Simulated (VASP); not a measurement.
# SrMg3 (Pm-3m) in VASP: a series of runs, part 2 of 2

VASP 6.6.1. Earlier steps stand in the parts before.

## Step 3: Single point, r2SCAN

This run uses another cell than the first one, of 30.18 Å³/atom.

Contents of POSCAR:

```
SrMg3
1.0
    4.9425260000      0.0000000000      0.0000000000
    0.0000000000      4.9425260000      0.0000000000
    0.0000000000      0.0000000000      4.9425260000
Sr Mg
1 3
Direct
    0.0000000000      0.0000000000      0.0000000000
    0.5000000000      0.5000000000      0.0000000000
    0.5000000000      0.0000000000      0.5000000000
    0.0000000000      0.5000000000      0.5000000000
```

Contents of INCAR.step1:

```
ALGO     = Normal         # electronic algorithm
EDIFF    = 1E-4           # SCF threshold, eV
ENCUT    = 520            # plane-wave cutoff, eV
GGA      = PE             # functional
ISMEAR   = 1              # smearing method
LASPH    = True           # aspherical terms in the spheres
LCHARG   = False          # write CHGCAR
LREAL    = False          # projectors in reciprocal space
LWAVE    = True           # write WAVECAR
NBANDS   = 16             # bands
NELM     = 100            # most SCF steps
PREC     = Accurate       # precision mode
SIGMA    = 0.1            # smearing width, eV
```

Contents of INCAR.step2:

```
ALGO     = Normal         # electronic algorithm
EDIFF    = 1E-6           # SCF threshold, eV
ENCUT    = 520            # plane-wave cutoff, eV
ISIF     = 2              # what is computed and relaxed
ISMEAR   = 1              # smearing method
ISTART   = 1            
LASPH    = True           # aspherical terms in the spheres
LCHARG   = True           # write CHGCAR
LELF     = True           # ELF
LMIXTAU  = True         
LREAL    = False          # projectors in reciprocal space
LVHAR    = True         
LWAVE    = False          # write WAVECAR
METAGGA  = R2SCAN         # meta-GGA
NBANDS   = 16             # bands
NELM     = 100            # most SCF steps
PREC     = Accurate       # precision mode
SIGMA    = 0.1            # smearing width, eV
```

Contents of KPOINTS:

```
k-points
0
Gamma
  5 5 5
```

Potentials or basis: VASP PAW PBE potentials, release 64 (Sr_sv, Mg).

Started as:

```bash
cat potpaw_PBE.64/Sr_sv/POTCAR potpaw_PBE.64/Mg/POTCAR > POTCAR
cp INCAR.step1 INCAR
mpirun -np 1 vasp_std > vasp.out
cp INCAR.step2 INCAR
mpirun -np 1 vasp_std > vasp.out
```

OUTCAR:

```text
EDIFF = 1E-6
   ENCUT = 520
   ISIF = 2
   ISMEAR = 1
   ISTART = 1
   LASPH = True
   LREAL = False
   METAGGA = R2SCAN
   NELM = 100
   PREC = Accurate

 ion  position               nearest neighbor table
   1  0.000  0.000  0.000-   2 3.49   3 3.49   4 3.49   3 3.49   4 3.49   2 3.49   4 3.49   4 3.49
                             2 3.49   3 3.49   3 3.49   2 3.49
   2  0.500  0.500  0.000-   1 3.49   3 3.49   4 3.49   3 3.49   4 3.49   1 3.49   3 3.49   3 3.49
                             1 3.49   4 3.49   4 3.49   1 3.49
[... 379 lines left out ...]
  --------------------------------------------------------------------------------------
  -------------------------------------------------------------------------------------
  Total       -0.0104049     -0.0104049     -0.0104049     -0.0000000     -0.0000000      0.0000000
  in kB       -0.1380702     -0.1380702     -0.1380702     -0.0000000     -0.0000000      0.0000000
  external PRESSURE =      -0.1380702 kB  Pullay stress =       0.0000000 kB

 VOLUME and BASIS-vectors are now :
 -----------------------------------------------------------------------------
  energy-cutoff  :      520.00
  volume of cell :      120.74
      direct lattice vectors                 reciprocal lattice vectors
     4.942526000  0.000000000  0.000000000     0.202325693  0.000000000  0.000000000
     0.000000000  4.942526000  0.000000000     0.000000000  0.202325693  0.000000000
     0.000000000  0.000000000  4.942526000     0.000000000  0.000000000  0.202325693

 POSITION                                       TOTAL-FORCE (eV/Angst)
 -----------------------------------------------------------------------------------
      0.00000      0.00000      0.00000         0.000000      0.000000      0.000000
      2.47126      2.47126      0.00000         0.000000      0.000000      0.000000
      2.47126      0.00000      2.47126         0.000000      0.000000      0.000000
      0.00000      2.47126      2.47126         0.000000      0.000000      0.000000
 -----------------------------------------------------------------------------------
    total drift:                               -0.000000     -0.000000     -0.000000

  FREE ENERGIE OF THE ION-ELECTRON SYSTEM (eV)
  ---------------------------------------------------
  free  energy   TOTEN  =       -27.3275087335 eV

  energy  without entropy=      -27.3243423626  energy(sigma->0) =      -27.32645328
```

OUTCAR.step1:

```text
EDIFF = 1E-4
   ENCUT = 520
   GGA = PE
   ISMEAR = 1
[... 406 lines left out ...]
      0.00000      0.00000      0.00000         0.000000      0.000000      0.000000
      2.47126      2.47126      0.00000         0.000000      0.000000      0.000000
      2.47126      0.00000      2.47126         0.000000      0.000000      0.000000
      0.00000      2.47126      2.47126         0.000000      0.000000      0.000000
 -----------------------------------------------------------------------------------
    total drift:                               -0.000000     -0.000000      0.000000

  FREE ENERGIE OF THE ION-ELECTRON SYSTEM (eV)
  ---------------------------------------------------
  free  energy   TOTEN  =        -6.0519169857 eV

  energy  without entropy=       -6.0488321931  energy(sigma->0) =       -6.05088872
```

OSZICAR.step1:

```text
N       E                     dE             d eps       ncg     rms          rms(c)
DAV:   1     0.479779106148E+02    0.47978E+02   -0.56893E+03   320   0.785E+02
DAV:   2    -0.356093683606E+01   -0.51539E+02   -0.49087E+02   400   0.145E+02
DAV:   3    -0.607055091603E+01   -0.25096E+01   -0.24854E+01   552   0.248E+01
DAV:   4    -0.615802763568E+01   -0.87477E-01   -0.87425E-01   384   0.414E+00
DAV:   5    -0.615913289585E+01   -0.11053E-02   -0.11052E-02   504   0.495E-01    0.205E+01
DAV:   6    -0.607075958386E+01    0.88373E-01   -0.10846E-01   448   0.165E+00    0.103E+01
DAV:   7    -0.605419574673E+01    0.16564E-01   -0.82421E-02   456   0.156E+00    0.106E+00
DAV:   8    -0.605192962066E+01    0.22661E-02   -0.80697E-03   384   0.529E-01    0.431E-01
DAV:   9    -0.605193534628E+01   -0.57256E-05   -0.11818E-03   464   0.176E-01    0.205E-01
DAV:  10    -0.605191698567E+01    0.18361E-04   -0.98805E-05   312   0.564E-02
   1 F= -.60519170E+01 E0= -.60508887E+01  d E =-.308479E-02
```

Run time: 3.1 min. Hardware: 1 thread of AMD EPYC 7R13, shared host; peak memory 0.23 GiB.

Results:

```yaml
Free_energy: -27.3275 eV
Pressure: 0.0 GPa
Band_gap_on_the_k_mesh: zero (bands 8 and 9 overlap by 0.83 eV)
```

Caveat: the PAW data sets were made with another functional, which shifts forces and pressure a little.

## Step 4: Single point, r2SCAN

This run uses another cell than the first one, of 31.39 Å³/atom.

Contents of POSCAR:

```
SrMg3
1.0
    5.0075666955      0.0000000000      0.0000000000
    0.0000000000      5.0075666955      0.0000000000
    0.0000000000      0.0000000000      5.0075666955
Sr Mg
1 3
Direct
    0.0000000000      0.0000000000      0.0000000000
    0.5000000000      0.5000000000      0.0000000000
    0.5000000000      0.0000000000      0.5000000000
    0.0000000000      0.5000000000      0.5000000000
```

Contents of INCAR.step1:

```
SYSTEM = SrMg3
  PREC = Accurate
  ENCUT = 520
  ISMEAR = 1
  SIGMA = 0.1
  LREAL = .FALSE.
  LASPH = .TRUE.
  NELM = 80
  NBANDS = 16
  GGA = PE
  ALGO = Normal
  EDIFF = 1E-4
  LWAVE = .TRUE.
  LCHARG = .FALSE.
```

Contents of INCAR.step2:

```
SYSTEM = SrMg3
  PREC = Accurate
  ENCUT = 520
  EDIFF = 1E-6
  ISMEAR = 1
  SIGMA = 0.1
  LREAL = .FALSE.
  LASPH = .TRUE.
  NELM = 80
  ALGO = Normal
  ISIF = 2
  LWAVE = .FALSE.
  LCHARG = .FALSE.
  METAGGA = R2SCAN
  LMIXTAU = .TRUE.
  NBANDS = 16
  ISTART = 1
```

Contents of KPOINTS:

```
Automatic mesh
0
G
  5 5 5
  0 0 0
```

Started as:

```bash
cat potpaw_PBE.64/Sr_sv/POTCAR potpaw_PBE.64/Mg/POTCAR > POTCAR
cp INCAR.step1 INCAR
mpirun -np 1 vasp_std > vasp.out
cp INCAR.step2 INCAR
mpirun -np 1 vasp_std > vasp.out
```

Wall time 2.7 min (1 thread of AMD EPYC 7R13, shared host); peak memory 0.23 GiB.

The run converged. Its results:

```yaml
Free_energy: -27.3124 eV
Pressure: -1.0 GPa
Band_gap_on_the_k_mesh: zero (bands 8 and 9 overlap by 0.86 eV)
```

Levels at points of the mesh, in eV from the Fermi level:
| k point | band 5 | band 6 | band 7 | band 8 | band 9 | band 10 |
| --- | --- | --- | --- | --- | --- | --- |
| (0.00, 0.00, 0.00) | -5.81 | -0.53 | -0.53 | 0.36 | 0.36 | 0.36 |

Caveat: the PAW data sets were made with another functional, which shifts forces and pressure a little.

## Step 5: The runs side by side

```tsv
cell	gap on the mesh (eV)	pressure (GPa)
a = 4.876 Å, 4 atoms	none	1.2
a = 4.943 Å, 4 atoms	none	0.0
a = 5.008 Å, 4 atoms	none	-1.0
```

Alike in all rows: task single point; level r2SCAN; potentials or basis VASP PAW PBE potentials, release 64 (Sr_sv, Mg); no spin polarisation; k mesh 5 × 5 × 5; cutoff (eV) 520; smearing methfessel-paxton 0.1 eV.

Caveats: the PAW data sets were made with another functional, which shifts forces and pressure a little.

Total energies depend on the potentials used, so only differences within one code and one set of settings carry meaning.
